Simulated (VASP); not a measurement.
# ZnPt (P4/mmm) in VASP: further runs

The runs below take ZnPt through single point, with PBEsol.

All numbers are computed with VASP 6.6.1; they aren't measurements. Logs are shortened: lines on timing, memory, paths and dates and some standing lists are left out, and cuts for length are marked.

## 1. The cell of the first run

Symmetry: P4/mmm, No. 123, tetragonal system. Conventional cell: a = 2.807 Å, b = 2.807 Å, c = 3.510 Å, α = 90.00°, β = 90.00°, γ = 90.00°. Zn (site symmetry 4/mmm) is surrounded by 8 Pt at 2.65 Å and 4 Zn at 2.81 Å. Pt (site symmetry 4/mmm) is surrounded by 8 Zn at 2.65 Å and 4 Pt at 2.81 Å.

## 2. Single point, PBEsol (equal xx and yy strain of -2 %)

INCAR

```
SYSTEM = ZnPt
ALGO = Normal ; EDIFF = 1E-7
ENCUT = 520 ; GGA = PS
ISIF = 2 ; ISMEAR = -1
LASPH = .True. ; LCHARG = .False.
LREAL = .False. ; LWAVE = .False.
NBANDS = 18 ; NELM = 60
PREC = Accurate ; SIGMA = 0.05
```

KPOINTS

```
k-points
0
Gamma
  11 11 9
  0 0 0
```

POSCAR

```
ZnPt
1.0
    2.8067200000      0.0000000000      0.0000000000
    0.0000000000      2.8067200000      0.0000000000
    0.0000000000      0.0000000000      3.5100000000
Zn Pt
1 1
Direct
    0.5000000000      0.5000000000      0.5000000000
    0.0000000000      0.0000000000      0.0000000000
```

Potentials or basis: VASP PAW PBE potentials, release 64 (Zn, Pt).

Run with:

```sh
> cat potpaw_PBE.64/Zn/POTCAR potpaw_PBE.64/Pt/POTCAR > POTCAR
> mpirun -np 1 vasp_std > vasp.out
```

OUTCAR:

```text
SYSTEM = ZnPt
   EDIFF = 1E-7
   ENCUT = 520
   GGA = PS
   ISIF = 2
   ISMEAR = -1
   LASPH = .True.
   LREAL = .False.
   NELM = 60
   PREC = Accurate

 ion  position               nearest neighbor table
   1  0.500  0.500  0.500-   2 2.65   2 2.65   2 2.65   2 2.65   2 2.65   2 2.65   2 2.65   2 2.65

   2  0.000  0.000  0.000-   1 2.65   1 2.65   1 2.65   1 2.65   1 2.65   1 2.65   1 2.65   1 2.65

  LATTYP: Found a simple tetragonal cell.
 ALAT       =     2.8067200000
 C/A-ratio  =     1.2505700604

  Lattice vectors:

 A1 = (   2.8067200000,   0.0000000000,   0.0000000000)
 A2 = (   0.0000000000,   2.8067200000,   0.0000000000)
 A3 = (   0.0000000000,   0.0000000000,   3.5100000000)

Analysis of symmetry for initial positions (statically):
=====================================================================
 Subroutine PRICEL returns:
 Original cell was already a primitive cell.

 Routine SETGRP: Setting up the symmetry group for a
 simple tetragonal supercell.

 Subroutine GETGRP returns: Found 16 space group operations
 (whereof 16 operations were pure point group operations)
 out of a pool of 16 trial point group operations.

The static configuration has the point symmetry D_4h.

Analysis of symmetry for dynamics (positions and initial velocities):
=====================================================================
 Subroutine PRICEL returns:
 Original cell was already a primitive cell.

 Routine SETGRP: Setting up the symmetry group for a
 simple tetragonal supercell.

 Subroutine GETGRP returns: Found 16 space group operations
 (whereof 16 operations were pure point group operations)
 out of a pool of 16 trial point group operations.

The dynamic configuration has the point symmetry D_4h.

 Subroutine INISYM returns: Found 16 space group operations
 (whereof 16 operations are pure point group operations),
 and found     1 'primitive' translations

----------------------------------------------------------------------------------------

                                     Primitive cell

  volume of cell :      27.6506

  direct lattice vectors                    reciprocal lattice vectors
     2.806720000  0.000000000  0.000000000     0.356287767  0.000000000  0.000000000
     0.000000000  2.806720000  0.000000000     0.000000000  0.356287767  0.000000000
     0.000000000  0.000000000  3.510000000     0.000000000  0.000000000  0.284900285

  length of vectors
     2.806720000  2.806720000  3.510000000     0.356287767  0.356287767  0.284900285

  position of ions in fractional coordinates (direct lattice)
     0.500000000  0.500000000  0.500000000
     0.000000000  0.000000000  0.000000000

  ion indices of the primitive-cell ions
   primitive index   ion index
                 1           1
                 2           2

----------------------------------------------------------------------------------------

 KPOINTS: k-points

Automatic generation of k-mesh.
 Grid dimensions read from file:
 generate k-points for:   11   11    9

 Generating k-lattice:

  Cartesian coordinates                     Fractional coordinates (reciprocal lattice)
     0.032389797  0.000000000  0.000000000     0.090909091  0.000000000  0.000000000
     0.000000000  0.032389797  0.000000000     0.000000000  0.090909091  0.000000000
     0.000000000  0.000000000  0.031655587     0.000000000  0.000000000  0.111111111

  Length of vectors
     0.032389797  0.032389797  0.031655587

  Shift w.r.t. Gamma in fractional coordinates (k-lattice)
     0.000000000  0.000000000  0.000000000

 Subroutine IBZKPT returns following result:
 ===========================================

 Found    105 irreducible k-points:

 Following reciprocal coordinates:
            Coordinates               Weight
  0.000000  0.000000  0.000000      1.000000
  0.090909  0.000000  0.000000      4.000000
  0.181818  0.000000  0.000000      4.000000
  0.272727  0.000000  0.000000      4.000000
  0.363636  0.000000  0.000000      4.000000
  0.454545  0.000000  0.000000      4.000000
[... 16 lines left out ...]
  0.090909  0.000000  0.111111      8.000000
  0.181818  0.000000  0.111111      8.000000
 [... further k-points ...]
   k-points           NKPTS =    105   k-points in BZ     NKDIM =    105   number of bands    NBANDS=     18
   number of dos      NEDOS =    301   number of ions     NIONS =      2
   total plane-waves  NPLWV =  16128
   dimension x,y,z NGX =    24 NGY =   24 NGZ =   28
   dimension x,y,z NGXF=    48 NGYF=   48 NGZF=   56
   ions per type =               1   1
   NGX,Y,Z   is equivalent  to a cutoff of  14.22, 14.22, 13.26 a.u.
   NGXF,Y,Z  is equivalent  to a cutoff of  28.43, 28.43, 26.52 a.u.
 SYSTEM =  ZnPt
   PREC   = accura    normal or accurate (medium, high low for compatibility)
   ISTART =      0    job   : 0-new  1-cont  2-samecut
   ICHARG =      2    charge: 1-file 2-atom 10-const
   ISPIN  =      1    spin polarized calculation?
   LNONCOLLINEAR =      F non collinear calculations
   LSORBIT =      F    spin-orbit coupling
   LASPH  =      T    aspherical Exc in radial PAW
   ENCUT  =  520.0 eV  38.22 Ry    6.18 a.u.   5.22  5.22  6.53*2*pi/ulx,y,z
   NELM   =     60;   NELMIN=  2; NELMDL= -5     # of ELM steps
   EDIFF  = 0.1E-06   stopping-criterion for ELM
   LREAL  =      F    real-space projection
   EDIFFG = 0.1E-05   stopping-criterion for IOM
   NSW    =      0    number of steps for IOM
   IBRION =     -1    ionic relax: 0-MD 1-quasi-New 2-CG
   NFREE  =      0    steps in history (QN), initial steepest desc. (CG)
   ISIF   =      2    stress and relaxation
   ISYM   =      2    0-nonsym 1-usesym 2-fastsym
   POTIM  = 0.5000    time-step for ionic-motion
   TEBEG  =    0.0;   TEEND  =   0.0 temperature during run
   PSTRESS=    0.0 pullay stress
   NELECT =      22.0000    total number of electrons
   NUPDOWN=      -1.0000    fix difference up-down
   EMIN   =  10.00;   EMAX   =-10.00  energy-range for DOS
   EFERMI =   0.00;   METHOD = LEGACY
   ISMEAR =    -1;   SIGMA  =   0.05  broadening in eV -4-tet -1-fermi 0-gaus
   EFERMI_NEDOS =   21; number of points for ismear=-14 and -15
   IALGO  =     38    algorithm
   IMIX   =      4    mixing-type and parameters
     AMIX     =   0.40;   BMIX     =  1.00
     AMIX_MAG =   1.60;   BMIX_MAG =  1.00
  volume/ion in A,a.u.               =      13.83        93.30
  Fermi-wavevector in a.u.,A,eV,Ry     =   1.516983  2.866682 31.310223  2.301236
  Thomas-Fermi vector in A             =   2.626299
   LORBIT       =      0    0 simple, 1 ext, 2 COOP (PROOUT), +10 PAW based schemes
   GGA     = PS    functional components
   LHFCALC =     F    Hartree Fock is set to
   AEXX    =    0.0000 exact exchange contribution
   IVDW    =     0    specifies the selected vdW correction
   LEPSILON=     F    determine dielectric tensor
   LRPA    =     F    only Hartree local field effects (RPA)
 non-spin polarized calculation
  energy-cutoff  :      520.00
  volume of cell :       27.65
 maximum number of plane-waves:       761
 NGX is ok and might be reduce to    24
   NGX = 11   NGY = 11   NGZ = 13

 number of electron      22.0000024 magnetization

 Free energy of the ion-electron system (eV)
  ---------------------------------------------------
  ext. energy  EPLUGINS =         0.00000000
  ---------------------------------------------------
  free energy    TOTEN  =        -9.67260049 eV

  energy without entropy =       -9.66703914  energy(sigma->0) =       -9.66981982

 E-fermi :   7.6960     XC(G=0): -13.2058

 val. band max:        7.6934491343   @ k =   0.4545   0.4545   0.1111
 cond. band min:       7.7274561012   @ k =   0.2727   0.1818   0.4444
 fundamental gap:      0.0340069669
 Fermi energy:         7.6959741052

 k-point     1 :       0.0000    0.0000    0.0000
  band No.  band energies     occupation
      1      -3.0383      2.00000
      2      -0.1717      2.00000
      3      -0.0862      2.00000
      4       0.7620      2.00000
      5       0.7620      2.00000
      6       1.0336      2.00000
[... 10 lines left out ...]
     17      23.9751      0.00000
     18      25.1781      0.00000

 k-point     2 :       0.0909    0.0000    0.0000
  band No.  band energies     occupation
      1      -2.8476      2.00000
      2      -0.1113      2.00000
      3      -0.0316      2.00000
      4       0.7423      2.00000
      5       0.7784      2.00000
      6       1.0149      2.00000
[... 10 lines left out ...]
     17      25.1477      0.00000
     18      25.2948      0.00000

 k-point     3 :       0.1818    0.0000    0.0000
  band No.  band energies     occupation
      1      -2.2955      2.00000
      2       0.0184      2.00000
      3       0.1437      2.00000
      4       0.6912      2.00000
      5       0.8227      2.00000
      6       0.9652      2.00000
[... 10 lines left out ...]
     17      25.1597      0.00000
     18      27.3276      0.00000

 k-point     4 :       0.2727    0.0000    0.0000
  band No.  band energies     occupation
      1      -1.4447      2.00000
      2       0.1714      2.00000
      3       0.3868      2.00000
      4       0.6282      2.00000
      5       0.8818      2.00000
      6       0.9016      2.00000
[... 375 lines left out ...]
      4       0.7763      2.00000
      5       0.7763      2.00000
      6       1.0388      2.00000
[... 10 lines left out ...]
     17      23.8402      0.00000
     18      26.1811      0.00000

 k-point    23 :       0.0909    0.0000    0.1111
  band No.  band energies     occupation
      1      -2.6691      2.00000
      2      -0.0673      2.00000
      3       0.0027      2.00000
      4       0.7557      2.00000
      5       0.7869      2.00000
      6       1.0205      2.00000
[... 10 lines left out ...]
     17      24.7535      0.00000
     18      26.4040      0.00000

 k-point    24 :       0.1818    0.0000    0.1111
  band No.  band energies     occupation
      1      -2.1311      2.00000
      2       0.0463      2.00000
      3       0.1827      2.00000
      4       0.7066      2.00000
      5       0.8130      2.00000
      6       0.9742      2.00000
[... 10 lines left out ...]
     17      25.1472      0.00000
     18      26.1473      0.00000

 [... further k-points ...]
[... 5 lines left out ...]
  --------------------------------------------------------------------------------------
  -------------------------------------------------------------------------------------
  Total        0.5363453      0.5363453      0.2525794      0.0000000      0.0000000      0.0000000
  in kB       31.0777633     31.0777633     14.6353532      0.0000000      0.0000000      0.0000000
  external PRESSURE =      25.5969599 kB  Pullay stress =       0.0000000 kB

 VOLUME and BASIS-vectors are now :
 -----------------------------------------------------------------------------
  energy-cutoff  :      520.00
  volume of cell :       27.65
      direct lattice vectors                 reciprocal lattice vectors
     2.806720000  0.000000000  0.000000000     0.356287767  0.000000000  0.000000000
     0.000000000  2.806720000  0.000000000     0.000000000  0.356287767  0.000000000
     0.000000000  0.000000000  3.510000000     0.000000000  0.000000000  0.284900285

 POSITION                                       TOTAL-FORCE (eV/Angst)
 -----------------------------------------------------------------------------------
      1.40336      1.40336      1.75500         0.000000      0.000000      0.000000
      0.00000      0.00000      0.00000         0.000000      0.000000      0.000000
 -----------------------------------------------------------------------------------
    total drift:                                0.000000      0.000000     -0.000000

  FREE ENERGIE OF THE ION-ELECTRON SYSTEM (eV)
  ---------------------------------------------------
  free  energy   TOTEN  =        -9.6726004899 eV

  energy  without entropy=       -9.6670391410  energy(sigma->0) =       -9.66981982
```

Wall time 18 s (1 thread of Intel Xeon Platinum 8559C (Emerald Rapids), shared host); peak memory 0.18 GiB.

What came out:

| Item | Value |
| --- | --- |
| Free energy | -9.6726 eV |
| Pressure | 2.6 GPa |
| Band gap on the k mesh | none (metal or under the smearing width) |

Caveat: the PAW data sets were made with another functional, which shifts forces and pressure a little.

## 3. Single point, PBEsol (zz strain of -2 %)

INCAR

```
SYSTEM = ZnPt
  PREC = Accurate
  ENCUT = 520
  EDIFF = 1E-7
  ISMEAR = -1
  SIGMA = 0.05
  LREAL = .False.
  LASPH = .True.
  NELM = 60
  ALGO = Normal
  ISIF = 2
  LWAVE = .False.
  LCHARG = .False.
  GGA = PS
  NBANDS = 18
```

KPOINTS

```
Automatic mesh
0
Gamma
  11 11 9
  0 0 0
```

POSCAR

```
ZnPt
1.0
    2.8640000000      0.0000000000      0.0000000000
    0.0000000000      2.8640000000      0.0000000000
    0.0000000000      0.0000000000      3.4398000000
Zn Pt
1 1
Direct
    0.5000000000      0.5000000000      0.5000000000
    0.0000000000      0.0000000000      0.0000000000
```

Potentials or basis: VASP PAW PBE potentials, release 64 (Zn, Pt).

Run with:

```sh
> cat potpaw_PBE.64/Zn/POTCAR potpaw_PBE.64/Pt/POTCAR > POTCAR
> mpirun -np 1 vasp_std > vasp.out
```

Wall time 17 s (1 thread of Intel Xeon Platinum 8559C (Emerald Rapids), shared host); peak memory 0.18 GiB.

The run converged. Its results:

```
Free energy            : -9.6744 eV
Pressure               : -1.8 GPa
Band gap on the k mesh : none (metal or under the smearing width)
```

Stress tensor (GPa, compression positive):
```
-2.24  0.00  0.00
 0.00 -2.24  0.00
 0.00  0.00 -0.99
```

Levels at points of the mesh, in eV from the Fermi level:
| k point | band 7 | band 8 | band 9 | band 10 | band 11 | band 12 | band 13 | band 14 | band 15 | band 16 |
| --- | --- | --- | --- | --- | --- | --- | --- | --- | --- | --- |
| (0.00, 0.00, 0.00) | -4.54 | -3.92 | -1.45 | -1.45 | -0.93 | 2.81 | 8.27 | 8.27 | 9.50 | 15.27 |

Caveat: the PAW data sets were made with another functional, which shifts forces and pressure a little. Spin-orbit coupling is left out, which matters for the levels of Pt.

## 4. Single point, PBEsol (equal xx and yy strain of -1 %)

INCAR

```
ALGO = Normal
EDIFF = 1E-6
ENCUT = 520
GGA = PS
ISIF = 2
ISMEAR = -1
LASPH = T
LCHARG = F
LREAL = F
LWAVE = F
NBANDS = 18
NELM = 80
PREC = Accurate
SIGMA = 0.05
```

KPOINTS

```
k-points
0
Gamma
  11 11 9
```

POSCAR

```
ZnPt
1.0
    2.8353600000      0.0000000000      0.0000000000
    0.0000000000      2.8353600000      0.0000000000
    0.0000000000      0.0000000000      3.5100000000
Zn Pt
1 1
Direct
    0.5000000000      0.5000000000      0.5000000000
    0.0000000000      0.0000000000      0.0000000000
```

Run with:

```sh
> cat potpaw_PBE.64/Zn/POTCAR potpaw_PBE.64/Pt/POTCAR > POTCAR
> mpirun -np 1 vasp_std > vasp.out
```

Run time: 17 s. Hardware: 1 thread of Intel Xeon Platinum 8559C (Emerald Rapids), shared host; peak memory 0.18 GiB.

It converged, with:

```yaml
Free_energy: -9.6755 eV
Pressure: -1.7 GPa
Band_gap_on_the_k_mesh: none (metal or under the smearing width)
```

Stress tensor (GPa, compression positive):
```
-1.50  0.00  0.00
 0.00 -1.50  0.00
 0.00  0.00 -2.13
```

Levels at points of the mesh, in eV from the Fermi level:
```
           k point  band 7  band 8  band 9  band 10  band 11  band 12  band 13  band 14  band 15  band 16
(0.00, 0.00, 0.00)   -4.66   -3.99   -1.45    -1.45    -0.84     2.32     8.62     8.62     8.97    15.42
```

Caveat: the PAW data sets were made with another functional, which shifts forces and pressure a little. Spin-orbit coupling is left out, which matters for the levels of Pt.

(Continued in part 2 of 2.)
